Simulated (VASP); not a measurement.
# Sc3Cu in VASP: single point with PBEsol

Aim: the single point of Sc3Cu with PBEsol.

Everything below comes from runs of VASP 6.6.1. Logs are shortened: lines on timing, memory, paths and dates and some standing lists are left out, and cuts for length are marked.

## 1. The cell of the first run

The cell holds a slab with vacuum, 4 atoms: a = 3.219 Å, b = 3.219 Å, c = 24.256 Å, α = 90.00°, β = 90.00°, γ = 120.00°.

## 2. Single point, PBEsol

Contents of INCAR:

```
SYSTEM = Sc3Cu
PREC     = Accurate       ! precision mode
ENCUT    = 520            ! plane-wave cutoff, eV
EDIFF    = 1E-6           ! SCF threshold, eV
ISMEAR   = 0              ! smearing method
SIGMA    = 0.1            ! smearing width, eV
LREAL    = .False.        ! projectors in reciprocal space
LASPH    = .True.         ! aspherical terms in the spheres
NELM     = 120            ! most SCF steps
ALGO     = Normal         ! electronic algorithm
ISIF     = 2              ! what is computed and relaxed
LWAVE    = .False.        ! write WAVECAR
LCHARG   = .False.        ! write CHGCAR
LDIPOL   = .True.       
IDIPOL   = 3            
DIPOL    = 0.5 0.5 0.507
GGA      = PS             ! functional
NBANDS   = 30             ! bands
GGA_COMPAT= .False.      
NELMDL   = -8
```

Contents of KPOINTS:

```
Automatic mesh
0
Gamma
  9 9 1
  0 0 0
```

Contents of POSCAR:

```
Sc3Cu
1.0
    3.2186815774      0.0000000000      0.0000000000
   -1.6093407887      2.7874600127      0.0000000000
    0.0000000000      0.0000000000     24.2560850061
Sc Cu
3 1
Direct
    0.6666666667      0.3333333333      0.3504275318
    0.3333333333      0.6666666667      0.4557152572
    0.0000000000      0.0000000000      0.5608268077
    0.0000000000      0.0000000000      0.6620842552
```

Potentials or basis: VASP PAW PBE potentials, release 64 (Sc_sv, Cu).

Started as:

```
$ cat potpaw_PBE.64/Sc_sv/POTCAR potpaw_PBE.64/Cu/POTCAR > POTCAR
$ mpirun -np 1 vasp_std > vasp.out
```

OUTCAR:

```text
SYSTEM = Sc3Cu
   PREC = Accurate
   ENCUT = 520
   EDIFF = 1E-6
   ISMEAR = 0
   LREAL = .False.
   LASPH = .True.
   NELM = 120
   ISIF = 2
   GGA = PS
   NELMDL = -8

 ion  position               nearest neighbor table
   1  0.667  0.333  0.350-   2 3.16   2 3.16   2 3.16
   2  0.333  0.667  0.456-   3 3.15   3 3.15   3 3.15   1 3.16   1 3.16   1 3.16
   3  0.000  0.000  0.561-   4 2.46   2 3.15   2 3.15   2 3.15
   4  0.000  0.000  0.662-   3 2.46

  LATTYP: Found a hexagonal cell.
 ALAT       =     3.2186815774
 C/A-ratio  =     7.5360312671

  Lattice vectors:

 A1 = (   3.2186815774,   0.0000000000,   0.0000000000)
 A2 = (  -1.6093407887,   2.7874600127,   0.0000000000)
 A3 = (   0.0000000000,   0.0000000000,  24.2560850061)

Analysis of symmetry for initial positions (statically):
=====================================================================
 Subroutine PRICEL returns:
 Original cell was already a primitive cell.

 Routine SETGRP: Setting up the symmetry group for a
 hexagonal supercell.

 Subroutine GETGRP returns: Found  6 space group operations
 (whereof  6 operations were pure point group operations)
 out of a pool of 24 trial point group operations.

The static configuration has the point symmetry C_3v.

Analysis of symmetry for dynamics (positions and initial velocities):
=====================================================================
 Subroutine PRICEL returns:
 Original cell was already a primitive cell.

 Routine SETGRP: Setting up the symmetry group for a
 hexagonal supercell.

 Subroutine GETGRP returns: Found  6 space group operations
 (whereof  6 operations were pure point group operations)
 out of a pool of 24 trial point group operations.

The dynamic configuration has the point symmetry C_3v.

 Subroutine INISYM returns: Found  6 space group operations
 (whereof  6 operations are pure point group operations),
 and found     1 'primitive' translations

----------------------------------------------------------------------------------------

                                     Primitive cell

  volume of cell :     217.6243

  direct lattice vectors                    reciprocal lattice vectors
     3.218681577  0.000000000  0.000000000     0.310686216  0.179374770  0.000000000
    -1.609340789  2.787460013  0.000000000     0.000000000  0.358749541  0.000000000
     0.000000000  0.000000000 24.256085006     0.000000000  0.000000000  0.041226768

  length of vectors
     3.218681577  3.218681577 24.256085006     0.358749541  0.358749541  0.041226768

  position of ions in fractional coordinates (direct lattice)
     0.666666667  0.333333333  0.350427532
     0.333333333  0.666666667  0.455715257
     0.000000000  0.000000000  0.560826808
     0.000000000  0.000000000  0.662084255

  ion indices of the primitive-cell ions
   primitive index   ion index
                 1           1
                 2           2
                 3           3
                 4           4

----------------------------------------------------------------------------------------

 KPOINTS: Automatic mesh

Automatic generation of k-mesh.
 Grid dimensions read from file:
 generate k-points for:    9    9    1

 Generating k-lattice:

  Cartesian coordinates                     Fractional coordinates (reciprocal lattice)
     0.034520691  0.019930530  0.000000000     0.111111111 -0.000000000  0.000000000
     0.000000000  0.039861060  0.000000000     0.000000000  0.111111111  0.000000000
     0.000000000  0.000000000  0.041226768     0.000000000  0.000000000  1.000000000

  Length of vectors
     0.039861060  0.039861060  0.041226768

  Shift w.r.t. Gamma in fractional coordinates (k-lattice)
     0.000000000  0.000000000  0.000000000

 Subroutine IBZKPT returns following result:
 ===========================================

 Found     12 irreducible k-points:

 Following reciprocal coordinates:
            Coordinates               Weight
  0.000000  0.000000  0.000000      1.000000
  0.111111  0.000000  0.000000      6.000000
  0.222222  0.000000  0.000000      6.000000
  0.333333  0.000000  0.000000      6.000000
  0.444444  0.000000  0.000000      6.000000
  0.111111  0.111111  0.000000      6.000000
  0.222222  0.111111  0.000000     12.000000
  0.333333  0.111111  0.000000     12.000000
  0.444444  0.111111  0.000000      6.000000
  0.222222  0.222222  0.000000      6.000000
  0.333333  0.222222  0.000000     12.000000
  0.333333  0.333333  0.000000      2.000000
   k-points           NKPTS =     12   k-points in BZ     NKDIM =     12   number of bands    NBANDS=     30
   number of dos      NEDOS =    301   number of ions     NIONS =      4
   total plane-waves  NPLWV = 103680
   dimension x,y,z NGX =    24 NGY =   24 NGZ =  180
   dimension x,y,z NGXF=    48 NGYF=   48 NGZF=  360
   ions per type =               3   1
   NGX,Y,Z   is equivalent  to a cutoff of  12.40, 12.40, 12.34 a.u.
   NGXF,Y,Z  is equivalent  to a cutoff of  24.79, 24.79, 24.67 a.u.
 SYSTEM =  Sc3Cu
   PREC   = accura    normal or accurate (medium, high low for compatibility)
   ISTART =      0    job   : 0-new  1-cont  2-samecut
   ICHARG =      2    charge: 1-file 2-atom 10-const
   ISPIN  =      1    spin polarized calculation?
   LNONCOLLINEAR =      F non collinear calculations
   LSORBIT =      F    spin-orbit coupling
   LASPH  =      T    aspherical Exc in radial PAW
   ENCUT  =  520.0 eV  38.22 Ry    6.18 a.u.   5.98  5.98 45.10*2*pi/ulx,y,z
   NELM   =    120;   NELMIN=  2; NELMDL= -8     # of ELM steps
   EDIFF  = 0.1E-05   stopping-criterion for ELM
   LREAL  =      F    real-space projection
   EDIFFG = 0.1E-04   stopping-criterion for IOM
   NSW    =      0    number of steps for IOM
   IBRION =     -1    ionic relax: 0-MD 1-quasi-New 2-CG
   NFREE  =      0    steps in history (QN), initial steepest desc. (CG)
   ISIF   =      2    stress and relaxation
   ISYM   =      2    0-nonsym 1-usesym 2-fastsym
   POTIM  = 0.5000    time-step for ionic-motion
   TEBEG  =    0.0;   TEEND  =   0.0 temperature during run
   PSTRESS=    0.0 pullay stress
   NELECT =      44.0000    total number of electrons
   NUPDOWN=      -1.0000    fix difference up-down
   EMIN   =  10.00;   EMAX   =-10.00  energy-range for DOS
   EFERMI =   0.00;   METHOD = LEGACY
   ISMEAR =     0;   SIGMA  =   0.10  broadening in eV -4-tet -1-fermi 0-gaus
   EFERMI_NEDOS =   21; number of points for ismear=-14 and -15
   IALGO  =     38    algorithm
   IMIX   =      4    mixing-type and parameters
     AMIX     =   0.40;   BMIX     =  1.00
     AMIX_MAG =   1.60;   BMIX_MAG =  1.00
  volume/ion in A,a.u.               =      54.41       367.15
  Fermi-wavevector in a.u.,A,eV,Ry     =   0.960852  1.815747 12.561402  0.923237
  Thomas-Fermi vector in A             =   2.090173
   LORBIT       =      0    0 simple, 1 ext, 2 COOP (PROOUT), +10 PAW based schemes
   GGA     = PS    functional components
   LHFCALC =     F    Hartree Fock is set to
   AEXX    =    0.0000 exact exchange contribution
   IVDW    =     0    specifies the selected vdW correction
   LEPSILON=     F    determine dielectric tensor
   LRPA    =     F    only Hartree local field effects (RPA)
 non-spin polarized calculation
 Gauss-broadening in eV      SIGMA  =   0.10
  energy-cutoff  :      520.00
  volume of cell :      217.62
 maximum number of plane-waves:      5934
 NGX is ok and might be reduce to    24
   NGX = 11   NGY = 11   NGZ = 91

 dipolmoment           0.000000      0.000000     -0.655191 electrons x Angstroem

 number of electron      44.0000007 magnetization

 dipolmoment           0.000000      0.000000      0.008307 electrons x Angstroem

 Free energy of the ion-electron system (eV)
  ---------------------------------------------------
  ext. energy  EPLUGINS =         0.00000000
  ---------------------------------------------------
  free energy    TOTEN  =       -21.52109535 eV

  energy without entropy =      -21.48341682  energy(sigma->0) =      -21.50225608

 E-fermi :  -0.5666     XC(G=0):  -4.8856

 val. band max:       -0.5872387691   @ k =   0.2222   0.0000   0.0000
 cond. band min:      -0.5649780509   @ k =   0.3333   0.1111   0.0000
 fundamental gap:      0.0222607182
 Fermi energy:        -0.5665715004

 k-point     1 :       0.0000    0.0000    0.0000
  band No.  band energies     occupation
      1     -50.0594      2.00000
      2     -49.8198      2.00000
      3     -49.4679      2.00000
      4     -28.8740      2.00000
      5     -28.6468      2.00000
      6     -28.5749      2.00000
[... 22 lines left out ...]
     29       1.1038      0.00000
     30       1.1777      0.00000

 k-point     2 :       0.1111    0.0000    0.0000
  band No.  band energies     occupation
      1     -50.0537      2.00000
      2     -49.8140      2.00000
      3     -49.4625      2.00000
      4     -28.8657      2.00000
      5     -28.6416      2.00000
      6     -28.6159      2.00000
[... 22 lines left out ...]
     29       1.1088      0.00000
     30       1.2892      0.00000

 k-point     3 :       0.2222    0.0000    0.0000
  band No.  band energies     occupation
      1     -50.0393      2.00000
      2     -49.7993      2.00000
      3     -49.4486      2.00000
      4     -28.8454      2.00000
      5     -28.7270      2.00000
      6     -28.6197      2.00000
[... 22 lines left out ...]
     29       1.3575      0.00000
     30       1.6541      0.00000

 k-point     4 :       0.3333    0.0000    0.0000
  band No.  band energies     occupation
      1     -50.0228      2.00000
      2     -49.7825      2.00000
      3     -49.4328      2.00000
      4     -28.8480      2.00000
      5     -28.8218      2.00000
      6     -28.6374      2.00000
[... 220 lines left out ...]
     29       1.6861      0.00000
     30       1.9378      0.00000

 k-point    11 :       0.3333    0.2222    0.0000
  band No.  band energies     occupation
      1     -50.0072      2.00000
      2     -49.7667      2.00000
      3     -49.4179      2.00000
      4     -28.8783      2.00000
      5     -28.8028      2.00000
      6     -28.7457      2.00000
[... 22 lines left out ...]
     29       1.8182      0.00000
     30       2.2865      0.00000

 k-point    12 :       0.3333    0.3333    0.0000
  band No.  band energies     occupation
      1     -50.0044      2.00000
      2     -49.7638      2.00000
      3     -49.4152      2.00000
      4     -28.8288      2.00000
      5     -28.8214      2.00000
      6     -28.7984      2.00000
[... 22 lines left out ...]
     29       2.0179      0.00000
     30       2.1433      0.00000

------------------------ aborting loop because EDIFF is reached ----------------------------------------

 vacuum level on the upper side and lower side of the slab       (xc-potential included)        -0.032        -0.237

  FORCE on cell =-STRESS in cart. coord.  units (eV):
  Direction    XX          YY          ZZ          XY          YZ          ZX
  --------------------------------------------------------------------------------------
  -------------------------------------------------------------------------------------
  Total       -2.7512671     -2.7512671     -0.1171728      0.0000000      0.0000000      0.0000000
  in kB      -20.2551740    -20.2551740     -0.8626405      0.0000000      0.0000000      0.0000000
  external PRESSURE =     -13.7909962 kB  Pullay stress =       0.0000000 kB

 VOLUME and BASIS-vectors are now :
 -----------------------------------------------------------------------------
  energy-cutoff  :      520.00
  volume of cell :      217.62
      direct lattice vectors                 reciprocal lattice vectors
     3.218681577  0.000000000  0.000000000     0.310686216  0.179374770  0.000000000
    -1.609340789  2.787460013  0.000000000     0.000000000  0.358749541  0.000000000
     0.000000000  0.000000000 24.256085006     0.000000000  0.000000000  0.041226768

 POSITION                                       TOTAL-FORCE (eV/Angst)
 -----------------------------------------------------------------------------------
      1.60934      0.92915      8.50000         0.000000      0.000000      0.067119
     -0.00000      1.85831     11.05387        -0.000000     -0.000000     -0.057382
      0.00000      0.00000     13.60346         0.000000      0.000000     -0.060313
      0.00000      0.00000     16.05957         0.000000     -0.000000      0.050576
 -----------------------------------------------------------------------------------
    total drift:                                0.000000      0.000000     -0.000296

  FREE ENERGIE OF THE ION-ELECTRON SYSTEM (eV)
  ---------------------------------------------------
  free  energy   TOTEN  =       -21.5210953471 eV

  energy  without entropy=      -21.4834168166  energy(sigma->0) =      -21.50225608

 vacuum level on the upper side and lower side of the slab         3.223         2.985
```

It took 5.8 min on 1 thread of Oxide Virtual Turin-like, shared host; peak memory 0.3 GiB.

What came out:

```
Free energy            : -21.5211 eV
Largest force          : 0.067 eV/Å
Band gap on the k mesh : zero (bands 22 and 23 overlap by 0.13 eV)
```

Forces on the atoms (eV/Å):
```
Sc   0.000  0.000  0.067
Sc   0.000  0.000 -0.057
Sc   0.000  0.000 -0.060
Cu   0.000  0.000  0.051
```

Levels at points of the mesh, in eV from the Fermi level:
| k point | band 20 | band 21 | band 22 | band 23 | band 24 | band 25 |
| --- | --- | --- | --- | --- | --- | --- |
| (0.00, 0.00, 0.00) | -2.22 | -2.07 | 0.03 | 0.67 | 0.75 | 1.42 |

Caveat: the PAW data sets were made with another functional, which shifts forces and pressure a little.

The gap in the log of VASP goes by the Fermi energy; the results here count the filled bands.